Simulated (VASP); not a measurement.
# Vibrations of NbAs2: a test of the settings

Aim: test the modes of NbAs2 against the numerical settings. The starting structure is a measured crystal structure from the Crystallography Open Database.

Main program and level: VASP 6.6.1; Kohn-Sham DFT with plane waves and PAW; LDA.

The database entry behind the starting cell differs from later determinations by our own check (b about 0.4 % long), so it need not match the best structure at ambient conditions.

### 1. Starting point

The structure is monoclinic, space group C2/m (No. 12). The conventional cell has a = 9.368 Å, b = 3.396 Å, c = 7.799 Å, α = 90.00°, β = 119.42°, γ = 90.00°. Nearest to Nb lie 8 As at 2.66 to 2.74 Å. As has 1 As at 2.44 Å and 3 Nb at 2.66 to 2.67 Å nearest. As has 5 Nb at 2.70 to 2.74 Å nearest. Farther neighbours are not listed.

As a file:

```cif
data_structure
_symmetry_space_group_name_H-M 'P 1'
_symmetry_Int_Tables_number 1
_cell_length_a 3.3960
_cell_length_b 4.9823
_cell_length_c 7.0540
_cell_angle_alpha 78.713
_cell_angle_beta 103.929
_cell_angle_gamma 109.926
_cell_volume 108.06
loop_
_atom_site_label
_atom_site_type_symbol
_atom_site_fract_x
_atom_site_fract_y
_atom_site_fract_z
_atom_site_occupancy
Nb1 Nb 0.15740 0.11830 0.19650 1
Nb2 Nb 0.84260 0.88170 0.80350 1
As3 As 0.86000 0.24800 0.47200 1
As4 As 0.14000 0.75200 0.52800 1
As5 As 0.40590 0.70340 0.10840 1
As6 As 0.59410 0.29660 0.89160 1
```

### 2. Reference modes

The cell comes from a relaxation at this level, not shown (104.48 Å³).

The input, INCAR:

```
SYSTEM = NbAs2
PREC = Accurate
ENCUT = 450
EDIFF = 1E-08
NELM = 100
ISMEAR = 0
SIGMA = 0.05
LREAL = .FALSE.
ALGO = Normal
GGA = CA
NBANDS = 29
LASPH = .TRUE.
LORBIT = 11
LWAVE = .FALSE.
LCHARG = .FALSE.
KPAR = 8
IBRION = 6
NFREE = 2
POTIM = 0.015
NSW = 1
ISIF = 2
```

The input, POSCAR:

```
NbAs2
1.0
    0.0000000000     -3.3448474355      0.0000000000
   -4.6412073640      1.6724237178     -0.0019061599
   -0.8480402069      1.6724237178     -6.7305058920
Nb As
2 4
Direct
    0.1568456899      0.1181105265      0.1955808534
    0.8431543101      0.8818894735      0.8044191466
    0.8587784896      0.2461421405      0.4714148387
    0.1412215104      0.7538578595      0.5285851613
    0.4053678924      0.7022421544      0.1084936305
    0.5946321076      0.2977578456      0.8915063695
```

The input, KPOINTS:

```
Automatic mesh
0
Gamma
10 10 10
0 0 0
```

PAW data sets: Nb_sv and As (LDA family, release 64).

The run is started by

```console
mpirun -np 8 vasp_std
```

Log:

```text
[banner, memory and clock lines left out]
running    8 mpi-ranks, on    1 nodes
 distrk:  each k-point on    1 cores,    8 groups
 distr:  one band on    1 cores,    1 groups

 POSCAR found type information on POSCAR NbAs
 POSCAR found :  2 types and       6 ions
|                                                                             |
|           W    W    AA    RRRRR   N    N  II  N    N   GGGG   !!!           |
|           W    W   A  A   R    R  NN   N  II  NN   N  G    G  !!!           |
|           W    W  A    A  R    R  N N  N  II  N N  N  G       !!!           |
|           W WW W  AAAAAA  RRRRR   N  N N  II  N  N N  G  GGG   !            |
|           WW  WW  A    A  R   R   N   NN  II  N   NN  G    G                |
|           W    W  A    A  R    R  N    N  II  N    N   GGGG   !!!           |
|                                                                             |
|     For optimal performance we recommend to set                             |
|       NCORE = 2 up to number-of-cores-per-socket                            |
|     NCORE specifies how many cores store one orbital (NPAR=cpu/NCORE).      |
|     This setting can greatly improve the performance of VASP for DFT.       |
|     The default, NCORE=1 might be grossly inefficient on modern             |
|     multi-core architectures or massively parallel machines. Do your        |
|     Unfortunately you need to use the default for GW and RPA                |
|     calculations (for HF NCORE is supported but not extensively tested      |
|     yet).                                                                   |
|                                                                             |

 LDA part: xc-table for (Slater(with rela. corr.)+CA(PZ))
 , standard interpolation
 POSCAR, INCAR and KPOINTS ok, starting setup
 FFT: planning ... GRIDC
 FFT: planning ... GRID_SOFT
 FFT: planning ... GRID
 WAVECAR not read
 entering main loop
       N       E                     dE             d eps       ncg     rms          rms(c)
DAV:   1     0.387045499697E+03    0.38705E+03   -0.21336E+04 16396   0.136E+03
DAV:   2    -0.144118000119E+02   -0.40146E+03   -0.38988E+03 22456   0.509E+02
DAV:   3    -0.468840684856E+02   -0.32472E+02   -0.31796E+02 27688   0.108E+02
DAV:   4    -0.493804300638E+02   -0.24964E+01   -0.24843E+01 26864   0.247E+01
DAV:   5    -0.494593378356E+02   -0.78908E-01   -0.78764E-01 26743   0.473E+00    0.120E+01
DAV:   6    -0.479756277785E+02    0.14837E+01   -0.10217E+01 27120   0.187E+01    0.430E+00
DAV:   7    -0.477600464732E+02    0.21558E+00   -0.15153E+00 29675   0.696E+00    0.297E+00
DAV:   8    -0.477105058307E+02    0.49541E-01   -0.18022E-01 24872   0.289E+00    0.685E-01
DAV:   9    -0.477095549672E+02    0.95086E-03   -0.25637E-02 30272   0.877E-01    0.341E-01
DAV:  10    -0.477091965649E+02    0.35840E-03   -0.40993E-03 26536   0.480E-01    0.789E-02
DAV:  11    -0.477091973720E+02   -0.80715E-06   -0.27537E-04 27771   0.128E-01    0.255E-02
DAV:  12    -0.477091969614E+02    0.41062E-06   -0.23221E-05 21856   0.320E-02    0.563E-03
DAV:  13    -0.477091972131E+02   -0.25168E-06   -0.44192E-06 23646   0.109E-02    0.224E-03
DAV:  14    -0.477091971311E+02    0.81940E-07   -0.82356E-07 27504   0.668E-03    0.145E-03
DAV:  15    -0.477091971332E+02   -0.20477E-08   -0.65813E-08 22496   0.157E-03
   1 F= -.47709197E+02 E0= -.47708759E+02  d E =-.877224E-03
[... from here on, the cycles between the ionic steps are left out ...]
   2 F= -.47707281E+02 E0= -.47706856E+02  d E =-.849967E-03
   3 F= -.47707266E+02 E0= -.47706827E+02  d E =-.877351E-03
   4 F= -.47707618E+02 E0= -.47707179E+02  d E =-.876321E-03
   5 F= -.47707618E+02 E0= -.47707180E+02  d E =-.876322E-03
   6 F= -.47706923E+02 E0= -.47706464E+02  d E =-.918274E-03
   7 F= -.47706938E+02 E0= -.47706524E+02  d E =-.828739E-03
   8 F= -.47707925E+02 E0= -.47707466E+02  d E =-.916224E-03
   9 F= -.47707904E+02 E0= -.47707477E+02  d E =-.854274E-03
  10 F= -.47708495E+02 E0= -.47708056E+02  d E =-.876332E-03
  11 F= -.47708495E+02 E0= -.47708057E+02  d E =-.876331E-03
  12 F= -.47707850E+02 E0= -.47707422E+02  d E =-.856136E-03
  13 F= -.47707809E+02 E0= -.47707362E+02  d E =-.895191E-03
  14 F= -.47707762E+02 E0= -.47707308E+02  d E =-.907682E-03
  15 F= -.47707754E+02 E0= -.47707331E+02  d E =-.846096E-03
  16 F= -.47708342E+02 E0= -.47707904E+02  d E =-.874446E-03
  17 F= -.47708341E+02 E0= -.47707904E+02  d E =-.874447E-03
  18 F= -.47708255E+02 E0= -.47707817E+02  d E =-.876315E-03
 Finite differences progress:
  Degree of freedom:   9/  9
  Displacement:        1/  2
  Total:              17/ 18
 bond charge predicted
       N       E                     dE             d eps       ncg     rms          rms(c)
DAV:   1    -0.477069112181E+02    0.13435E-02   -0.45094E-01 16396   0.252E+00    0.166E-01
DAV:   2    -0.477084037682E+02   -0.14926E-02   -0.20560E-02 23672   0.957E-01    0.104E-01
DAV:   3    -0.477082922348E+02    0.11153E-03   -0.16297E-03 26380   0.383E-01    0.592E-02
DAV:   4    -0.477082588776E+02    0.33357E-04   -0.18256E-04 22039   0.101E-01    0.334E-02
DAV:   5    -0.477082559057E+02    0.29720E-05   -0.41585E-05 22673   0.419E-02    0.104E-02
DAV:   6    -0.477082557921E+02    0.11351E-06   -0.49915E-06 27171   0.174E-02    0.345E-03
DAV:   7    -0.477082557239E+02    0.68281E-07   -0.68626E-07 23323   0.560E-03    0.122E-03
DAV:   8    -0.477082557127E+02    0.11186E-07   -0.13810E-07 23843   0.337E-03    0.527E-04
DAV:   9    -0.477082557135E+02   -0.84265E-09   -0.14994E-08 12453   0.124E-03
  19 F= -.47708256E+02 E0= -.47707815E+02  d E =-.882312E-03
 Finite differences progress:
  Degree of freedom:   9/  9
  Displacement:        2/  2
  Total:              18/ 18
```

The job ended after 12 min (8 MPI ranks of AMD EPYC 9R45, shared host; peak memory 13 GiB; 84 min of CPU time).

The logs omit lines about the potential files and the build; timing stands in the text.

(Continued in part 2 of 3.)

[Lines on the potential files, build, host, timing and source positions are cut from VASP's logs without a mark.]

[Logs are printed without paths, hosts, clocks, repeated set-up lines and the standing remarks that a program may print on its own settings, such as how far it seeks lower states.]

[Hosts, paths, dates, database ids (printed as entryN), source tags and the programs' standing remarks are cut or masked in the printed files.]
